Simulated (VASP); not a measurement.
# BIr (P-6m2) in VASP: further runs

Runs on BIr. Level: PBEsol. Tasks: single point.

All numbers are computed with VASP 6.6.1; they aren't measurements. Logs are shortened: lines on timing, memory, paths and dates and some standing lists are left out, and cuts for length are marked.

**1. The cell of the first run**

Symmetry: P-6m2, No. 187, hexagonal system. Conventional cell: a = 3.019 Å, b = 3.019 Å, c = 2.696 Å, α = 90.00°, β = 90.00°, γ = 120.00°. B (site symmetry -6m2) has 6 Ir at 2.20 Å and 2 B at 2.70 Å within 2.9 Å. Within 2.9 Å of Ir (site symmetry -6m2) lie 6 B at 2.20 Å and 2 Ir at 2.70 Å.

**2. Single point, PBEsol**

Input file INCAR:

```
SYSTEM = BIr
ALGO = Normal
EDIFF = 1E-6
ENCUT = 1230
GGA = PS
GGA_COMPAT = .FALSE.
ISIF = 2
ISMEAR = 0
LASPH = .TRUE.
LCHARG = .FALSE.
LREAL = .FALSE.
LWAVE = .FALSE.
NBANDS = 17
NELM = 120
PREC = Accurate
SIGMA = 0.1
```

Input file KPOINTS:

```
k-points
0
G
  15 15 16
  0 0 0
```

Input file POSCAR:

```
BIr
1.0
    3.0187874373      0.0000000000      0.0000000000
   -1.5093937186      2.6143466093      0.0000000000
    0.0000000000      0.0000000000      2.6955608925
B Ir
1 1
Direct
    0.3333333333      0.6666666667      0.5000000000
    0.0000000000      0.0000000000      0.0000000000
```

Potentials or basis: VASP PAW PBE potentials, release 64 (B_h, Ir_sv_GW).

Launch:

```
$ cat potpaw_PBE.64/B_h/POTCAR potpaw_PBE.64/Ir_sv_GW/POTCAR > POTCAR
$ mpirun -np 1 vasp_std > vasp.out
```

OUTCAR:

```text
SYSTEM = BIr
   EDIFF = 1E-6
   ENCUT = 1230
   GGA = PS
   ISIF = 2
   ISMEAR = 0
   LASPH = .TRUE.
   LREAL = .FALSE.
   NELM = 120
   PREC = Accurate

 ion  position               nearest neighbor table
   1  0.333  0.667  0.500-   2 2.20   2 2.20   2 2.20   2 2.20   2 2.20   2 2.20
   2  0.000  0.000  0.000-   1 2.20   1 2.20   1 2.20   1 2.20   1 2.20   1 2.20

  LATTYP: Found a hexagonal cell.
 ALAT       =     3.0187874373
 C/A-ratio  =     0.8929283524

  Lattice vectors:

 A1 = (   3.0187874373,   0.0000000000,   0.0000000000)
 A2 = (  -1.5093937186,   2.6143466093,   0.0000000000)
 A3 = (   0.0000000000,   0.0000000000,   2.6955608925)

Analysis of symmetry for initial positions (statically):
=====================================================================
 Subroutine PRICEL returns:
 Original cell was already a primitive cell.

 Routine SETGRP: Setting up the symmetry group for a
 hexagonal supercell.

 Subroutine GETGRP returns: Found 12 space group operations
 (whereof 12 operations were pure point group operations)
 out of a pool of 24 trial point group operations.

The static configuration has the point symmetry D_3h.

Analysis of symmetry for dynamics (positions and initial velocities):
=====================================================================
 Subroutine PRICEL returns:
 Original cell was already a primitive cell.

 Routine SETGRP: Setting up the symmetry group for a
 hexagonal supercell.

 Subroutine GETGRP returns: Found 12 space group operations
 (whereof 12 operations were pure point group operations)
 out of a pool of 24 trial point group operations.

The dynamic configuration has the point symmetry D_3h.

 Subroutine INISYM returns: Found 12 space group operations
 (whereof 12 operations are pure point group operations),
 and found     1 'primitive' translations

----------------------------------------------------------------------------------------

                                     Primitive cell

  volume of cell :      21.2738

  direct lattice vectors                    reciprocal lattice vectors
     3.018787437  0.000000000  0.000000000     0.331258832  0.191252376  0.000000000
    -1.509393719  2.614346609  0.000000000     0.000000000  0.382504751  0.000000000
     0.000000000  0.000000000  2.695560893     0.000000000  0.000000000  0.370980304

  length of vectors
     3.018787437  3.018787437  2.695560893     0.382504751  0.382504751  0.370980304

  position of ions in fractional coordinates (direct lattice)
     0.333333333  0.666666667  0.500000000
     0.000000000  0.000000000  0.000000000

  ion indices of the primitive-cell ions
   primitive index   ion index
                 1           1
                 2           2

----------------------------------------------------------------------------------------

 KPOINTS: k-points

Automatic generation of k-mesh.
 Grid dimensions read from file:
 generate k-points for:   15   15   16

 Generating k-lattice:

  Cartesian coordinates                     Fractional coordinates (reciprocal lattice)
     0.022083922  0.012750158  0.000000000     0.066666667 -0.000000000  0.000000000
     0.000000000  0.025500317  0.000000000     0.000000000  0.066666667  0.000000000
     0.000000000  0.000000000  0.023186269     0.000000000  0.000000000  0.062500000

  Length of vectors
     0.025500317  0.025500317  0.023186269

  Shift w.r.t. Gamma in fractional coordinates (k-lattice)
     0.000000000  0.000000000  0.000000000

 Subroutine IBZKPT returns following result:
 ===========================================

 Found    243 irreducible k-points:

 Following reciprocal coordinates:
            Coordinates               Weight
  0.000000  0.000000  0.000000      1.000000
  0.066667 -0.000000  0.000000      6.000000
  0.133333 -0.000000  0.000000      6.000000
  0.200000 -0.000000  0.000000      6.000000
  0.266667 -0.000000  0.000000      6.000000
  0.333333 -0.000000  0.000000      6.000000
[... 16 lines left out ...]
  0.333333  0.200000  0.000000     12.000000
  0.400000  0.200000  0.000000      6.000000
 [... further k-points ...]
   k-points           NKPTS =    243   k-points in BZ     NKDIM =    243   number of bands    NBANDS=     17
   number of dos      NEDOS =    301   number of ions     NIONS =      2
   total plane-waves  NPLWV =  41472
   dimension x,y,z NGX =    36 NGY =   36 NGZ =   32
   dimension x,y,z NGXF=    72 NGYF=   72 NGZF=   64
   ions per type =               1   1
   NGX,Y,Z   is equivalent  to a cutoff of  19.83, 19.83, 19.74 a.u.
   NGXF,Y,Z  is equivalent  to a cutoff of  39.65, 39.65, 39.47 a.u.
 SYSTEM =  BIr
   PREC   = accura    normal or accurate (medium, high low for compatibility)
   ISTART =      0    job   : 0-new  1-cont  2-samecut
   ICHARG =      2    charge: 1-file 2-atom 10-const
   ISPIN  =      1    spin polarized calculation?
   LNONCOLLINEAR =      F non collinear calculations
   LSORBIT =      F    spin-orbit coupling
   LASPH  =      T    aspherical Exc in radial PAW
   ENCUT  = 1230.0 eV  90.40 Ry    9.51 a.u.   8.63  8.63  7.71*2*pi/ulx,y,z
   NELM   =    120;   NELMIN=  2; NELMDL= -5     # of ELM steps
   EDIFF  = 0.1E-05   stopping-criterion for ELM
   LREAL  =      F    real-space projection
   EDIFFG = 0.1E-04   stopping-criterion for IOM
   NSW    =      0    number of steps for IOM
   IBRION =     -1    ionic relax: 0-MD 1-quasi-New 2-CG
   NFREE  =      0    steps in history (QN), initial steepest desc. (CG)
   ISIF   =      2    stress and relaxation
   ISYM   =      2    0-nonsym 1-usesym 2-fastsym
   POTIM  = 0.5000    time-step for ionic-motion
   TEBEG  =    0.0;   TEEND  =   0.0 temperature during run
   PSTRESS=    0.0 pullay stress
   NELECT =      20.0000    total number of electrons
   NUPDOWN=      -1.0000    fix difference up-down
   EMIN   =  10.00;   EMAX   =-10.00  energy-range for DOS
   EFERMI =   0.00;   METHOD = LEGACY
   ISMEAR =     0;   SIGMA  =   0.10  broadening in eV -4-tet -1-fermi 0-gaus
   EFERMI_NEDOS =   21; number of points for ismear=-14 and -15
   IALGO  =     38    algorithm
   IMIX   =      4    mixing-type and parameters
     AMIX     =   0.40;   BMIX     =  1.00
     AMIX_MAG =   1.60;   BMIX_MAG =  1.00
  volume/ion in A,a.u.               =      10.64        71.78
  Fermi-wavevector in a.u.,A,eV,Ry     =   1.603750  3.030647 34.994356  2.572013
  Thomas-Fermi vector in A             =   2.700363
   LORBIT       =      0    0 simple, 1 ext, 2 COOP (PROOUT), +10 PAW based schemes
   GGA     = PS    functional components
   LHFCALC =     F    Hartree Fock is set to
   AEXX    =    0.0000 exact exchange contribution
   IVDW    =     0    specifies the selected vdW correction
   LEPSILON=     F    determine dielectric tensor
   LRPA    =     F    only Hartree local field effects (RPA)
 non-spin polarized calculation
 Gauss-broadening in eV      SIGMA  =   0.10
  energy-cutoff  :     1230.00
  volume of cell :       21.27
 maximum number of plane-waves:      2111
 NGX is ok and might be reduce to    36
   NGX = 17   NGY = 17   NGZ = 15

 number of electron      20.0000000 magnetization

 Free energy of the ion-electron system (eV)
  ---------------------------------------------------
  ext. energy  EPLUGINS =         0.00000000
  ---------------------------------------------------
  free energy    TOTEN  =       -17.87861137 eV

  energy without entropy =      -17.87515139  energy(sigma->0) =      -17.87688138

 E-fermi :  11.6633     XC(G=0): -13.8086

 val. band max:       11.6476422305   @ k =   0.2667   0.2667   0.3125
 cond. band min:      11.6633903554   @ k =   0.3333   0.2000   0.3125
 fundamental gap:      0.0157481249
 Fermi energy:        11.6632527711

 k-point     1 :       0.0000    0.0000    0.0000
  band No.  band energies     occupation
      1     -81.4452      2.00000
      2     -38.2277      2.00000
      3     -38.0720      2.00000
      4     -38.0720      2.00000
      5      -1.8008      2.00000
      6       5.0749      2.00000
[... 9 lines left out ...]
     16      25.6443      0.00000
     17      26.1586      0.00000

 k-point     2 :       0.0667   -0.0000    0.0000
  band No.  band energies     occupation
      1     -81.4447      2.00000
      2     -38.2267      2.00000
      3     -38.0813      2.00000
      4     -38.0743      2.00000
      5      -1.6936      2.00000
      6       5.0918      2.00000
[... 9 lines left out ...]
     16      25.9441      0.00000
     17      27.0513      0.00000

 k-point     3 :       0.1333   -0.0000    0.0000
  band No.  band energies     occupation
      1     -81.4436      2.00000
      2     -38.2239      2.00000
      3     -38.1074      2.00000
      4     -38.0808      2.00000
      5      -1.3801      2.00000
      6       5.1095      2.00000
[... 9 lines left out ...]
     16      26.7604      0.00000
     17      27.9603      0.00000

 k-point     4 :       0.2000   -0.0000    0.0000
  band No.  band energies     occupation
      1     -81.4418      2.00000
      2     -38.2197      2.00000
      3     -38.1458      2.00000
      4     -38.0904      2.00000
      5      -0.8850      2.00000
      6       5.0226      2.00000
[... 9 lines left out ...]
     16      27.9172      0.00000
     17      27.9915      0.00000

 k-point     5 :       0.2667   -0.0000    0.0000
  band No.  band energies     occupation
      1     -81.4398      2.00000
      2     -38.2149      2.00000
      3     -38.1896      2.00000
      4     -38.1014      2.00000
      5      -0.2529      2.00000
      6       4.7716      2.00000
[... 9 lines left out ...]
     16      27.0860      0.00000
     17      29.2125      0.00000

 k-point     6 :       0.3333   -0.0000    0.0000
  band No.  band energies     occupation
      1     -81.4379      2.00000
      2     -38.2312      2.00000
      3     -38.2103      2.00000
      4     -38.1119      2.00000
      5       0.4443      2.00000
      6       4.4619      2.00000
[... 9 lines left out ...]
     16      26.5147      0.00000
     17      29.9216      0.00000

 k-point     7 :       0.4000   -0.0000    0.0000
  band No.  band energies     occupation
      1     -81.4364      2.00000
      2     -38.2636      2.00000
      3     -38.2067      2.00000
      4     -38.1201      2.00000
      5       1.0907      2.00000
      6       4.1943      2.00000
[... 9 lines left out ...]
     16      27.5506      0.00000
     17      30.0627      0.00000

 k-point     8 :       0.4667   -0.0000    0.0000
  band No.  band energies     occupation
      1     -81.4356      2.00000
      2     -38.2813      2.00000
      3     -38.2047      2.00000
      4     -38.1246      2.00000
      5       1.5081      2.00000
      6       4.0312      2.00000
[... 9 lines left out ...]
     16      28.4145      0.00000
     17      30.2854      0.00000
[... 203 lines left out ...]
      1     -81.4359      2.00000
      2     -38.2565      2.00000
      3     -38.2055      2.00000
      4     -38.1401      2.00000
      5       1.3784      2.00000
      6       4.1077      2.00000
[... 9 lines left out ...]
     16      26.8896      0.00000
     17      30.1278      0.00000

 k-point    20 :       0.4000    0.1333    0.0000
  band No.  band energies     occupation
      1     -81.4352      2.00000
      2     -38.2706      2.00000
      3     -38.2037      2.00000
      4     -38.1462      2.00000
      5       1.8198      2.00000
      6       3.9361      2.00000
[... 9 lines left out ...]
     16      27.4960      0.00000
     17      30.4203      0.00000

 k-point    21 :       0.2000    0.2000    0.0000
  band No.  band energies     occupation
      1     -81.4374      2.00000
      2     -38.2225      2.00000
      3     -38.2092      2.00000
      4     -38.1335      2.00000
      5       0.6730      2.00000
      6       4.3971      2.00000
[... 9 lines left out ...]
     16      26.5149      0.00000
     17      29.8676      0.00000

 k-point    22 :       0.2667    0.2000    0.0000
  band No.  band energies     occupation
      1     -81.4360      2.00000
      2     -38.2424      2.00000
      3     -38.2058      2.00000
      4     -38.1520      2.00000
      5       1.3659      2.00000
      6       4.1283      2.00000
[... 9 lines left out ...]
     16      26.3746      0.00000
     17      30.0759      0.00000

 k-point    23 :       0.3333    0.2000    0.0000
  band No.  band energies     occupation
      1     -81.4351      2.00000
      2     -38.2550      2.00000
      3     -38.2035      2.00000
      4     -38.1655      2.00000
      5       1.9677      2.00000
      6       3.8960      2.00000
[... 9 lines left out ...]
     16      26.7304      0.00000
     17      30.4850      0.00000

 k-point    24 :       0.4000    0.2000    0.0000
  band No.  band energies     occupation
      1     -81.4347      2.00000
      2     -38.2592      2.00000
      3     -38.2026      2.00000
      4     -38.1704      2.00000
      5       2.2332      2.00000
      6       3.7843      2.00000
[... 9 lines left out ...]
     16      26.8949      0.00000
     17      31.1744      0.00000

 [... further k-points ...]

------------------------ aborting loop because EDIFF is reached ----------------------------------------

  FORCE on cell =-STRESS in cart. coord.  units (eV):
  Direction    XX          YY          ZZ          XY          YZ          ZX
  --------------------------------------------------------------------------------------
  -------------------------------------------------------------------------------------
  Total       -0.0007697     -0.0007697     -0.0053598     -0.0000000      0.0000000     -0.0000000
  in kB       -0.0579706     -0.0579706     -0.4036617     -0.0000000      0.0000000     -0.0000000
  external PRESSURE =      -0.1732010 kB  Pullay stress =       0.0000000 kB

 VOLUME and BASIS-vectors are now :
 -----------------------------------------------------------------------------
  energy-cutoff  :     1230.00
  volume of cell :       21.27
      direct lattice vectors                 reciprocal lattice vectors
     3.018787437  0.000000000  0.000000000     0.331258832  0.191252376  0.000000000
    -1.509393719  2.614346609  0.000000000     0.000000000  0.382504751  0.000000000
     0.000000000  0.000000000  2.695560893     0.000000000  0.000000000  0.370980304

 POSITION                                       TOTAL-FORCE (eV/Angst)
 -----------------------------------------------------------------------------------
     -0.00000      1.74290      1.34778         0.000000     -0.000000      0.000000
      0.00000      0.00000      0.00000        -0.000000      0.000000      0.000000
 -----------------------------------------------------------------------------------
    total drift:                               -0.000000      0.000000      0.000000

  FREE ENERGIE OF THE ION-ELECTRON SYSTEM (eV)
  ---------------------------------------------------
  free  energy   TOTEN  =       -17.8786113714 eV

  energy  without entropy=      -17.8751513914  energy(sigma->0) =      -17.87688138
```

Wall time 3.8 min (1 thread of Intel Xeon Platinum 8375C at 2.90GHz (Ice Lake), shared host); peak memory 0.47 GiB.

What came out:

- Free energy: -17.8786 eV
- Pressure: 0.0 GPa
- Band gap on the k mesh: zero (bands 10 and 11 overlap by 1.29 eV)

Levels at points of the mesh, in eV from the Fermi level:
```csv
k point,band 8,band 9,band 10,band 11,band 12,band 13
"(0.00, 0.00, 0.00)",-5.20,-1.12,-1.12,2.57,5.73,5.73
"(0.00, 0.00, 0.50)",-4.60,-3.51,-3.51,1.62,4.59,4.59
```

Caveat: the PAW data sets were made with another functional, which shifts forces and pressure a little; spin-orbit coupling is left out, which moves the levels of the heavy elements.

**3. Single point, PBEsol**

This run uses another cell than the first one, of 9.84 Å³/atom.

Input file INCAR:

```
SYSTEM = BIr
PREC = Accurate
ENCUT = 520
EDIFF = 1E-6
ISMEAR = 0
SIGMA = 0.1
LREAL = .False.
LASPH = .True.
NELM = 60
ALGO = Normal
ISIF = 2
LWAVE = .False.
LCHARG = .False.
GGA = PS
NBANDS = 13
```

Input file KPOINTS:

```
Automatic mesh
0
Gamma
  15 15 16
  0 0 0
```

Input file POSCAR:

```
BIr
1.0
    2.9267915400      0.0000000000      0.0000000000
   -1.4633957700      2.5346758252      0.0000000000
    0.0000000000      0.0000000000      2.6520314481
B Ir
1 1
Direct
    0.3333333333      0.6666666667      0.5000000000
    0.0000000000      0.0000000000      0.0000000000
```

Potentials or basis: VASP PAW PBE potentials, release 64 (B, Ir).

Launch:

```
$ cat potpaw_PBE.64/B/POTCAR potpaw_PBE.64/Ir/POTCAR > POTCAR
$ mpirun -np 1 vasp_std > vasp.out
```

Wall time 28 s (1 thread of Intel Xeon 8481C, shared host); peak memory 0.19 GiB.

The run converged. Its results:

```yaml
Free_energy: -17.1276 eV
Pressure: 32.3 GPa
Band_gap_on_the_k_mesh: zero (bands 6 and 7 overlap by 1.43 eV)
```

Stress tensor (GPa, compression positive):
```
32.26  0.00  0.00
 0.00 32.26  0.00
 0.00  0.00 32.50
```

Levels at points of the mesh, in eV from the Fermi level:
| k point | band 2 | band 3 | band 4 | band 5 | band 6 | band 7 | band 8 | band 9 | band 10 | band 11 |
| --- | --- | --- | --- | --- | --- | --- | --- | --- | --- | --- |
| (0.00, 0.00, 0.00) | -7.43 | -5.81 | -5.81 | -1.35 | -1.35 | 2.23 | 5.97 | 5.97 | 8.47 | 14.63 |
| (0.00, 0.00, 0.50) | -8.54 | -5.09 | -5.09 | -4.03 | -4.03 | 1.48 | 4.63 | 4.63 | 9.96 | 14.11 |

Caveat: the cell stands under pressure; the PAW data sets were made with another functional, which shifts forces and pressure a little; spin-orbit coupling is left out, which moves the levels of the heavy elements.

[end of part 1 of 2]

The gap in the log of VASP goes by the Fermi energy; the results here count the filled bands.